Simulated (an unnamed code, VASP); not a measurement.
# Cross-check of BaSrZr2O6 between VASP and the unnamed code, part 2 of 2

Wanted: the spread between two codes on one cell, functional and k mesh. The cell is taken from a series of runs on this material, whose earlier steps may have relaxed, scaled, displaced or heated it; both programs get it as it stands.

VASP 6.6.1 and the unnamed code.

So far: The starting structure; the unnamed code: single point, HSE06.

## (3) VASP: single point, HSE06

Level of this step: HSE06; plane waves and PAW (Ba_sv, Sr_sv, Zr_sv, O) (VASP).

The same cell, functional and mesh now go to VASP, with its own data sets.

Lines of VASP's logs that name or quote its potential files are left out.

The run reads the wave functions of an earlier VASP run, which isn't shown here.

INCAR reads:

```
SYSTEM = BaSrZr2O6
PREC = Accurate
ENCUT = 520
EDIFF = 1E-06
NELM = 100
ISMEAR = 0
SIGMA = 0.01
LREAL = .FALSE.
ALGO = Normal
LHFCALC = .TRUE.
AEXX = 0.25
GGA = PE
HFSCREEN = 0.208
LASPH = .TRUE.
NBANDS = 50
PRECFOCK = Fast
LORBIT = 11
LWAVE = .FALSE.
LCHARG = .FALSE.
KPAR = 2
NCORE = 4
ISIF = 2
```

POSCAR reads:

```
BaSrZr2O6
1.0
    4.3854371288     -4.4028273120      0.0000000000
    4.3854371288      4.4028273120      0.0000000000
    0.0000000000      0.0000000000      4.3970240600
Ba Sr Zr O
1 1 2 6
Direct
    0.0000000000      0.0000000000      0.5000000000
    0.5000000000      0.5000000000      0.5000000000
    0.5000000000      0.0000000000      0.0000000000
    0.0000000000      0.5000000000      0.0000000000
    0.5000000000      0.0000000000      0.5000000000
    0.0000000000      0.5000000000      0.5000000000
    0.2574369157      0.2574369157      0.0000000000
    0.7425630843      0.7425630843      0.0000000000
    0.2459189485      0.7540810515      0.0000000000
    0.7540810515      0.2459189485      0.0000000000
```

KPOINTS reads:

```
Automatic mesh
0
Gamma
2 2 4
0 0 0
```

PAW data sets: Ba_sv, Sr_sv, Zr_sv and O (PBE family, release 64).

On the command line:

```console
$ mpirun -np 8 vasp_std
```

Numbers of over 12 decimals in the logs are rounded to 6 here.

Log:

```text
[banner, memory and clock lines left out]
running    8 mpi-ranks, on    1 nodes
 distrk:  each k-point on    4 cores,    2 groups
 distr:  one band on    4 cores,    1 groups

 POSCAR found type information on POSCAR BaSrZrO
 POSCAR found :  4 types and      10 ions
 LDA part: xc-table for (Slater+PW92), standard interpolation
 found WAVECAR, reading the header
 POSCAR, INCAR and KPOINTS ok, starting setup
 FFT: planning ... GRIDC
 FFT: planning ... GRID_SOFT
 FFT: planning ... GRID
 reading WAVECAR
 the WAVECAR file was read successfully
 initial charge from wavefunction
 entering main loop
       N       E                     dE             d eps       ncg     rms          rms(c)
DAV:   1    -0.976643142250E+02   -0.97664E+02   -0.23794E+00  1010   0.888E+00    0.363E+00
DAV:   2    -0.976174352423E+02    0.46879E-01   -0.20605E-01  1062   0.255E+00    0.234E+00
DAV:   3    -0.976003795667E+02    0.17056E-01   -0.74578E-02   984   0.128E+00    0.118E+00
DAV:   4    -0.975986565069E+02    0.17231E-02   -0.10586E-02  1292   0.453E-01    0.616E-01
DAV:   5    -0.975975176005E+02    0.11389E-02   -0.36063E-03  1096   0.271E-01    0.313E-01
DAV:   6    -0.975973572276E+02    0.16037E-03   -0.32050E-04  1180   0.965E-02    0.177E-01
DAV:   7    -0.975972610827E+02    0.96145E-04   -0.99719E-05  1128   0.512E-02    0.994E-02
DAV:   8    -0.975972433216E+02    0.17761E-04   -0.39695E-05  1160   0.306E-02    0.566E-02
DAV:   9    -0.975972376909E+02    0.56307E-05   -0.10225E-05  1170   0.192E-02    0.322E-02
DAV:  10    -0.975972366831E+02    0.10078E-05   -0.27912E-06   856   0.106E-02    0.185E-02
DAV:  11    -0.975972366729E+02    0.10244E-07   -0.99203E-07   676   0.620E-03
   1 F= -.97597237E+02 E0= -.97597237E+02  d E =-.117766E-54
```

Hardware: 8 MPI ranks of Intel Xeon 6975P-C (Granite Rapids), shared host.

From OUTCAR (step 3):

```text
ion  position               nearest neighbor table
   1  0.000  0.000  0.500-   9 3.09  10 3.09   9 3.09  10 3.09   5 3.11   6 3.11   6 3.11   5 3.11
                             7 3.15   8 3.15   7 3.15   8 3.15   3 3.81   4 3.81   4 3.81   3 3.81
   2  0.500  0.500  0.500-   7 3.06   8 3.06   7 3.06   8 3.06   5 3.11   6 3.11   5 3.11   6 3.11
                             9 3.14  10 3.14   9 3.14  10 3.14   3 3.81   4 3.81   3 3.81   3 3.81
   3  0.500  0.000  0.000-   9 2.19  10 2.19   5 2.20   5 2.20   8 2.20   7 2.20   1 3.81   1 3.81
                             2 3.81   2 3.81   2 3.81   2 3.81   1 3.81   1 3.81
   4  0.000  0.500  0.000-   9 2.19  10 2.19   6 2.20   6 2.20   8 2.20   7 2.20   1 3.81   1 3.81
                             2 3.81   2 3.81   1 3.81   1 3.81   2 3.81   2 3.81
   5  0.500  0.000  0.500-   3 2.20   3 2.20   1 3.11   2 3.11   2 3.11   1 3.11
   6  0.000  0.500  0.500-   4 2.20   4 2.20   1 3.11   2 3.11   1 3.11   2 3.11
   7  0.257  0.257  0.000-   3 2.20   4 2.20   2 3.06   2 3.06   1 3.15   1 3.15
   8  0.743  0.743  0.000-   3 2.20   4 2.20   2 3.06   2 3.06   1 3.15   1 3.15
   9  0.246  0.754  0.000-   3 2.19   4 2.19   1 3.09   1 3.09   2 3.14   2 3.14
  10  0.754  0.246  0.000-   3 2.19   4 2.19   1 3.09   1 3.09   2 3.14   2 3.14

  LATTYP: Found a base centered orthorhombic cell.
 ALAT       =     8.7708742576
 B/A-ratio  =     1.0039654389
 C/A-ratio  =     0.5013210691

 Subroutine GETGRP returns: Found  8 space group operations
 (whereof  8 operations were pure point group operations)

The static configuration has the point symmetry D_2h.

 Found      9 irreducible k-points:

   k-points           NKPTS =      9   k-points in BZ     NKDIM =     16   number of bands    NBANDS=     50

   dimension x,y,z NGX =    48 NGY =   48 NGZ =   36
   dimension x,y,z NGXF=    96 NGYF=   96 NGZF=   72

   ENCUT  =  520.0 eV  38.22 Ry    6.18 a.u.  11.55 11.55  8.18*2*pi/ulx,y,z

   NELECT =      80.0000    total number of electrons

 k-points in reciprocal lattice and weights: Automatic mesh
   0.00000000  0.00000000  0.00000000       0.062
   0.50000000  0.00000000  0.00000000       0.125
   0.50000000  0.50000000  0.00000000       0.062
   0.00000000  0.00000000  0.25000000       0.125
   0.50000000  0.00000000  0.25000000       0.250
   0.50000000  0.50000000  0.25000000       0.125
   0.00000000  0.00000000  0.50000000       0.062
   0.50000000  0.00000000  0.50000000       0.125
   0.50000000  0.50000000  0.50000000       0.062

  exchange ACFDT corr.  =         0.00000000  see jH, gK, PRB 81, 115126

 average (electrostatic) potential at core
       1 -31.8374       2 -33.1353       3 -75.7204       4 -75.7204       5 -64.1728
       6 -64.1728       7 -64.1722       8 -64.1722       9 -64.1792      10 -64.1792

 E-fermi :   1.8525

 k-point     1 :       0.0000    0.0000    0.0000
  band No.  band energies     occupation
    ...
     36       0.8894      2.00000
     37       1.3045      2.00000
     38       1.3051      2.00000
     39       1.3132      2.00000
     40       1.6734      2.00000
     41       6.0319      0.00000
     42       6.0348      0.00000
     43       6.0459      0.00000
     44       7.2308      0.00000
     45       7.7798      0.00000
    ...

 k-point     2 :       0.5000    0.0000    0.0000
  band No.  band energies     occupation
    ...
     36       0.7862      2.00000
     37       0.8846      2.00000
     38       0.9226      2.00000
     39       1.1715      2.00000
     40       1.2290      2.00000
     41       7.0831      0.00000
     42       7.0855      0.00000
     43       7.1339      0.00000
     44       7.1858      0.00000
     45       7.4981      0.00000
    ...

 k-point     3 :       0.5000    0.5000    0.0000
  band No.  band energies     occupation
    ...
     36       0.4008      2.00000
     37       1.0714      2.00000
     38       1.0834      2.00000
     39       1.0864      2.00000
     40       1.0997      2.00000
     41       6.3310      0.00000
     42       6.3944      0.00000
     43       8.0723      0.00000
     44       8.0731      0.00000
     45       8.1190      0.00000
    ...

  Total      -19.4705095    -19.6729316    -19.9471195      0.0000000      0.0000000      0.0000000
  in kB     -183.7191888   -185.6291973   -188.2163697      0.0000000      0.0000000      0.0000000
  external PRESSURE =    -185.8549186 kB  Pullay stress =       0.0000000 kB

  energy-cutoff  :      520.00
  volume of cell :      169.80
      direct lattice vectors                 reciprocal lattice vectors
     4.385437129 -4.402827312  0.000000000     0.114013720 -0.113563391  0.000000000
     4.385437129  4.402827312  0.000000000     0.114013720  0.113563391  0.000000000
     0.000000000  0.000000000  4.397024060     0.000000000  0.000000000  0.227426547

 POSITION                                       TOTAL-FORCE (eV/Angst)
 -----------------------------------------------------------------------------------
      0.00000      0.00000      2.19851         0.000000      0.000000     -0.000000
      4.38544      0.00000      2.19851         0.000000      0.000000     -0.000000
      2.19272     -2.20141      0.00000         0.000000      0.000000     -0.000000
      2.19272      2.20141      0.00000         0.000000      0.000000     -0.000000
      2.19272     -2.20141      2.19851         0.000000      0.000000     -0.000000
      2.19272      2.20141      2.19851         0.000000      0.000000     -0.000000
      2.25795      0.00000      0.00000        -0.005863      0.000000      0.000000
      6.51293      0.00000      0.00000         0.005863      0.000000     -0.000000
      4.38544      2.23735      0.00000         0.000000     -0.017549      0.000000
      4.38544     -2.23735      0.00000         0.000000      0.017549     -0.000000
 -----------------------------------------------------------------------------------
    total drift:                               -0.000000      0.000003     -0.000000

  FREE ENERGIE OF THE ION-ELECTRON SYSTEM (eV)
  ---------------------------------------------------
  free  energy   TOTEN  =       -97.5972366729 eV

  energy  without entropy=      -97.5972366729  energy(sigma->0) =      -97.59723667

 total charge
# of ion       s       p       d       tot
------------------------------------------
    1        1.990   5.628   0.170   7.788
    2        1.986   5.802   0.091   7.879
    3        2.164   6.043   1.143   9.350
    4        2.164   6.043   1.143   9.350
    5        1.558   3.451   0.000   5.009
    6        1.558   3.451   0.000   5.009
    7        1.557   3.449   0.000   5.007
    8        1.557   3.449   0.000   5.007
    9        1.558   3.453   0.000   5.011
   10        1.558   3.453   0.000   5.011
--------------------------------------------------
tot         17.649  44.224   2.548  64.421

[... 3 further parts left out ...]
```

Harder data sets than Ba_sv exist (the GW ones), and pressures, volumes and forces can shift noticeably with them.

## (4) Differences

Known differences besides the potentials themselves: exact exchange at q = 0 is treated differently, which shows on coarse meshes; VASP keeps PBE cores, the unnamed code makes them for the functional; fixed occupations in the unnamed code, narrow Gaussian smearing in VASP; the cutoff is 420 eV in the unnamed code and 520 eV in VASP; VASP takes a coarser grid for exact exchange (PRECFOCK = Fast). Total energies have different zeros and are not compared.

Compared:

| quantity | unnamed code | VASP | difference |
| --- | --- | --- | --- |
| gap on the k mesh (eV) | 4.313 | 4.288 | +0.025 |

A gap on the mesh is an upper bound, since the band edges may lie between its points.

## (5) Summary of results

| Item | Value |
| --- | --- |
| difference in gap on the k mesh (single point, HSE06) | 0.025 eV |

**Reading.** The difference in gap on the k mesh is 0.025 eV (single point, HSE06), within the 0.08 eV picked in this series as the mark of a large difference. How closely two codes agree says nothing of how well the functional describes the real material.

[Lines on the potential files, build, host, timing and source positions are cut from VASP's logs without a mark.]

[Logs are printed without paths, hosts, clocks, repeated set-up lines and the standing remarks that a program may print on its own settings, such as how far it seeks lower states.]

[Hosts, paths, dates, database ids (printed as entryN), source tags and the programs' standing remarks are cut or masked in the printed files.]

[VASP runs that did not converge can be left out without a line of their own.]
